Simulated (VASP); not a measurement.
# Mg2ZnSb2 (P3m1) in VASP: single point with PBEsol

Aim: the single point of Mg2ZnSb2 with PBEsol.

All numbers are computed with VASP 6.6.1; they aren't measurements. Logs are shortened: lines on timing, memory, paths and dates and some standing lists are left out, and cuts for length are marked.

**1. The cell of the first run**

The structure is trigonal, space group P3m1 (No. 156). The conventional cell has a = 4.437 Å, b = 4.437 Å, c = 7.265 Å, α = 90.00°, β = 90.00°, γ = 120.00°. Mg (site symmetry 3m) has 4 Sb at 2.78 to 2.81 Å and 3 Zn at 3.12 Å and 3 Mg at 3.70 Å within 3.7 Å. Within 4.0 Å of Mg (site symmetry 3m) lie 6 Sb at 3.01 to 3.12 Å and 3 Mg at 3.70 Å and 3 Zn at 3.80 Å. Zn (site symmetry 3m) has 4 Sb at 2.76 to 2.88 Å and 3 Mg at 3.12 Å within 3.6 Å. Within 3.7 Å of Sb (site symmetry 3m) lie 6 Mg at 2.78 to 3.01 Å and 1 Zn at 2.88 Å. Within 3.6 Å of Sb (site symmetry 3m) lie 3 Zn at 2.76 Å and 4 Mg at 2.81 to 3.12 Å.

**2. Single point, PBEsol**

Input file INCAR:

```
PREC     = Accurate       # precision mode
ENCUT    = 600            # plane-wave cutoff, eV
EDIFF    = 1E-6           # SCF threshold, eV
ISMEAR   = -1             # smearing method
SIGMA    = 0.1            # smearing width, eV
LREAL    = False          # projectors in reciprocal space
LASPH    = True           # aspherical terms in the spheres
NELM     = 120            # most SCF steps
ALGO     = Normal         # electronic algorithm
ISIF     = 2              # what is computed and relaxed
LWAVE    = False          # write WAVECAR
LCHARG   = False          # write CHGCAR
GGA      = PS             # functional
NBANDS   = 21             # bands
GGA_COMPAT= False
```

Input file KPOINTS:

```
Automatic mesh
0
Gamma
  5 5 3
```

Input file POSCAR:

```
Mg2ZnSb2
1.0
    4.4372439500      0.0000000000      0.0000000000
   -2.2186219800      3.8427659900      0.0000000000
    0.0000000000      0.0000000000      7.2654785100
Mg Zn Sb
2 1 2
Direct
    0.3333333304      0.6666666684      0.3766980201
    0.6666666705      0.3333333290      0.0096923499
    0.0000000000      0.0000000000      0.6229932996
    0.0000000000      0.0000000000      0.2269483101
    0.3333333304      0.6666666684      0.7636670196
```

Potentials or basis: VASP PAW PBE potentials, release 64 (Mg, Zn, Sb).

Command:

```bash
$ cat potpaw_PBE.64/Mg/POTCAR potpaw_PBE.64/Zn/POTCAR potpaw_PBE.64/Sb/POTCAR > POTCAR
$ mpirun -np 1 vasp_std > vasp.out
```

OUTCAR:

```text
PREC = Accurate
   ENCUT = 600
   EDIFF = 1E-6
   ISMEAR = -1
   LREAL = False
   LASPH = True
   NELM = 120
   ISIF = 2
   GGA = PS

 ion  position               nearest neighbor table
   1  0.333  0.667  0.377-   4 2.78   4 2.78   4 2.78   5 2.81   3 3.12   3 3.12   3 3.12
   2  0.667  0.333  0.010-   4 3.01   4 3.01   4 3.01   5 3.12   5 3.12   5 3.12
   3  0.000  0.000  0.623-   5 2.76   5 2.76   5 2.76   4 2.88   1 3.12   1 3.12   1 3.12
   4  0.000  0.000  0.227-   1 2.78   1 2.78   1 2.78   3 2.88   2 3.01   2 3.01   2 3.01
   5  0.333  0.667  0.764-   3 2.76   3 2.76   3 2.76   1 2.81   2 3.12   2 3.12   2 3.12

  LATTYP: Found a hexagonal cell.
 ALAT       =     4.4372439500
 C/A-ratio  =     1.6373854113

  Lattice vectors:

 A1 = (   4.4372439500,   0.0000000000,   0.0000000000)
 A2 = (  -2.2186219800,   3.8427659900,   0.0000000000)
 A3 = (   0.0000000000,   0.0000000000,   7.2654785100)

Analysis of symmetry for initial positions (statically):
=====================================================================
 Subroutine PRICEL returns:
 Original cell was already a primitive cell.

 Routine SETGRP: Setting up the symmetry group for a
 hexagonal supercell.

 Subroutine GETGRP returns: Found  6 space group operations
 (whereof  6 operations were pure point group operations)
 out of a pool of 24 trial point group operations.

The static configuration has the point symmetry C_3v.

Analysis of symmetry for dynamics (positions and initial velocities):
=====================================================================
 Subroutine PRICEL returns:
 Original cell was already a primitive cell.

 Routine SETGRP: Setting up the symmetry group for a
 hexagonal supercell.

 Subroutine GETGRP returns: Found  6 space group operations
 (whereof  6 operations were pure point group operations)
 out of a pool of 24 trial point group operations.

The dynamic configuration has the point symmetry C_3v.

 Subroutine INISYM returns: Found  6 space group operations
 (whereof  6 operations are pure point group operations),
 and found     1 'primitive' translations

----------------------------------------------------------------------------------------

                                     Primitive cell

  volume of cell :     123.8858
[... 79 lines left out ...]
   LASPH  =      T    aspherical Exc in radial PAW
   ENCUT  =  600.0 eV  44.10 Ry    6.64 a.u.   8.86  8.86 14.51*2*pi/ulx,y,z
   NELM   =    120;   NELMIN=  2; NELMDL= -5     # of ELM steps
   EDIFF  = 0.1E-05   stopping-criterion for ELM
   LREAL  =      F    real-space projection
   EDIFFG = 0.1E-04   stopping-criterion for IOM
   NSW    =      0    number of steps for IOM
   IBRION =     -1    ionic relax: 0-MD 1-quasi-New 2-CG
   NFREE  =      0    steps in history (QN), initial steepest desc. (CG)
   ISIF   =      2    stress and relaxation
   ISYM   =      2    0-nonsym 1-usesym 2-fastsym
   POTIM  = 0.5000    time-step for ionic-motion
   TEBEG  =    0.0;   TEEND  =   0.0 temperature during run
   PSTRESS=    0.0 pullay stress
   NELECT =      26.0000    total number of electrons
   NUPDOWN=      -1.0000    fix difference up-down
   EMIN   =  10.00;   EMAX   =-10.00  energy-range for DOS
   EFERMI =   0.00;   METHOD = LEGACY
   ISMEAR =    -1;   SIGMA  =   0.10  broadening in eV -4-tet -1-fermi 0-gaus
   EFERMI_NEDOS =   21; number of points for ismear=-14 and -15
   IALGO  =     38    algorithm
   IMIX   =      4    mixing-type and parameters
     AMIX     =   0.40;   BMIX     =  1.00
     AMIX_MAG =   1.60;   BMIX_MAG =  1.00
  volume/ion in A,a.u.               =      24.78       167.20
  Fermi-wavevector in a.u.,A,eV,Ry     =   0.972879  1.838475 12.877824  0.946493
  Thomas-Fermi vector in A             =   2.103213
   LORBIT       =      0    0 simple, 1 ext, 2 COOP (PROOUT), +10 PAW based schemes
   GGA     = PS    functional components
   LHFCALC =     F    Hartree Fock is set to
   AEXX    =    0.0000 exact exchange contribution
   IVDW    =     0    specifies the selected vdW correction
   LEPSILON=     F    determine dielectric tensor
   LRPA    =     F    only Hartree local field effects (RPA)
 non-spin polarized calculation
  energy-cutoff  :      600.00
  volume of cell :      123.89
 maximum number of plane-waves:      4154
 NGX is ok and might be reduce to    36
   NGX = 17   NGY = 17   NGZ = 29

 number of electron      25.9999990 magnetization

 Free energy of the ion-electron system (eV)
  ---------------------------------------------------
  ext. energy  EPLUGINS =         0.00000000
  ---------------------------------------------------
  free energy    TOTEN  =       -15.29061671 eV

  energy without entropy =      -15.25822131  energy(sigma->0) =      -15.27441901

 E-fermi :   4.3962     XC(G=0):  -9.3142

 val. band max:        4.3121348240   @ k =   0.0000   0.0000   0.3333
 cond. band min:       4.4586663485   @ k =   0.0000   0.0000   0.0000
 fundamental gap:      0.1465315245
 Fermi energy:         4.3962079138

 k-point     1 :       0.0000    0.0000    0.0000
  band No.  band energies     occupation
      1      -6.2350      2.00000
      2      -4.9859      2.00000
      3      -2.8671      2.00000
      4      -2.8671      2.00000
      5      -2.7732      2.00000
      6      -2.7732      2.00000
[... 277 lines left out ...]
     20      10.9924      0.00000
     21      11.1854      0.00000

------------------------ aborting loop because EDIFF is reached ----------------------------------------

  FORCE on cell =-STRESS in cart. coord.  units (eV):
  Direction    XX          YY          ZZ          XY          YZ          ZX
  --------------------------------------------------------------------------------------
  -------------------------------------------------------------------------------------
  Total       -0.4525567     -0.4525567     -0.3601477      0.0000000      0.0000000      0.0000000
  in kB       -5.8527793     -5.8527793     -4.6576810      0.0000000      0.0000000      0.0000000
  external PRESSURE =      -5.4544132 kB  Pullay stress =       0.0000000 kB

 VOLUME and BASIS-vectors are now :
 -----------------------------------------------------------------------------
  energy-cutoff  :      600.00
  volume of cell :      123.89
      direct lattice vectors                 reciprocal lattice vectors
     4.437243950  0.000000000  0.000000000     0.225365117  0.130114611  0.000000000
    -2.218621980  3.842765990  0.000000000     0.000000000  0.260229221  0.000000000
     0.000000000  0.000000000  7.265478510     0.000000000  0.000000000  0.137637184

 POSITION                                       TOTAL-FORCE (eV/Angst)
 -----------------------------------------------------------------------------------
     -0.00000      2.56184      2.73689         0.000000      0.000000      0.024499
      2.21862      1.28092      0.07042         0.000000      0.000000     -0.023715
      0.00000      0.00000      4.52634         0.000000     -0.000000     -0.043218
      0.00000      0.00000      1.64889         0.000000      0.000000     -0.124027
     -0.00000      2.56184      5.54841        -0.000000     -0.000000      0.166462
 -----------------------------------------------------------------------------------
    total drift:                                0.000002     -0.000001     -0.001556

  FREE ENERGIE OF THE ION-ELECTRON SYSTEM (eV)
  ---------------------------------------------------
  free  energy   TOTEN  =       -15.2906167126 eV

  energy  without entropy=      -15.2582213082  energy(sigma->0) =      -15.27441901
```

stdout:

```text
POSCAR found type information on POSCAR MgZnSb
 POSCAR found :  3 types and       5 ions
 scaLAPACK will be used
 -----------------------------------------------------------------------------
|                                                                             |
|                                                                             |
|     You enforced a specific xc type in the INCAR file but a different       |
|     I HOPE YOU KNOW WHAT YOU ARE DOING!                                     |
|                                                                             |
 -----------------------------------------------------------------------------

 LDA part: xc-table for (Slater+PW92), standard interpolation
 POSCAR, INCAR and KPOINTS ok, starting setup
 FFT: planning ... GRIDC
 FFT: planning ... GRID_SOFT
 FFT: planning ... GRID
 WAVECAR not read
 entering main loop
```

Run time: 34 s. Hardware: 1 thread of Intel Xeon Platinum 8375C at 2.90GHz (Ice Lake), shared host; peak memory 0.28 GiB.

What came out:

```yaml
Free_energy: -15.2906 eV
Pressure: -0.5 GPa
Largest_force: 0.166 eV/Å
Band_gap_on_the_k_mesh: zero (bands 13 and 14 overlap by 0.23 eV)
```

Forces in eV/Å, atoms in the order of the input:
```
Mg   0.000  0.000  0.024
Mg   0.000  0.000 -0.024
Zn   0.000  0.000 -0.043
Sb   0.000  0.000 -0.124
Sb   0.000  0.000  0.166
```

Caveat: semilocal functionals underestimate gaps, and a narrow one can read as zero; the PAW data sets were made with another functional, which shifts forces and pressure a little; spin-orbit coupling is left out, which moves the levels of the heavy elements.

The gap in the log of VASP goes by the Fermi energy; the results here count the filled bands.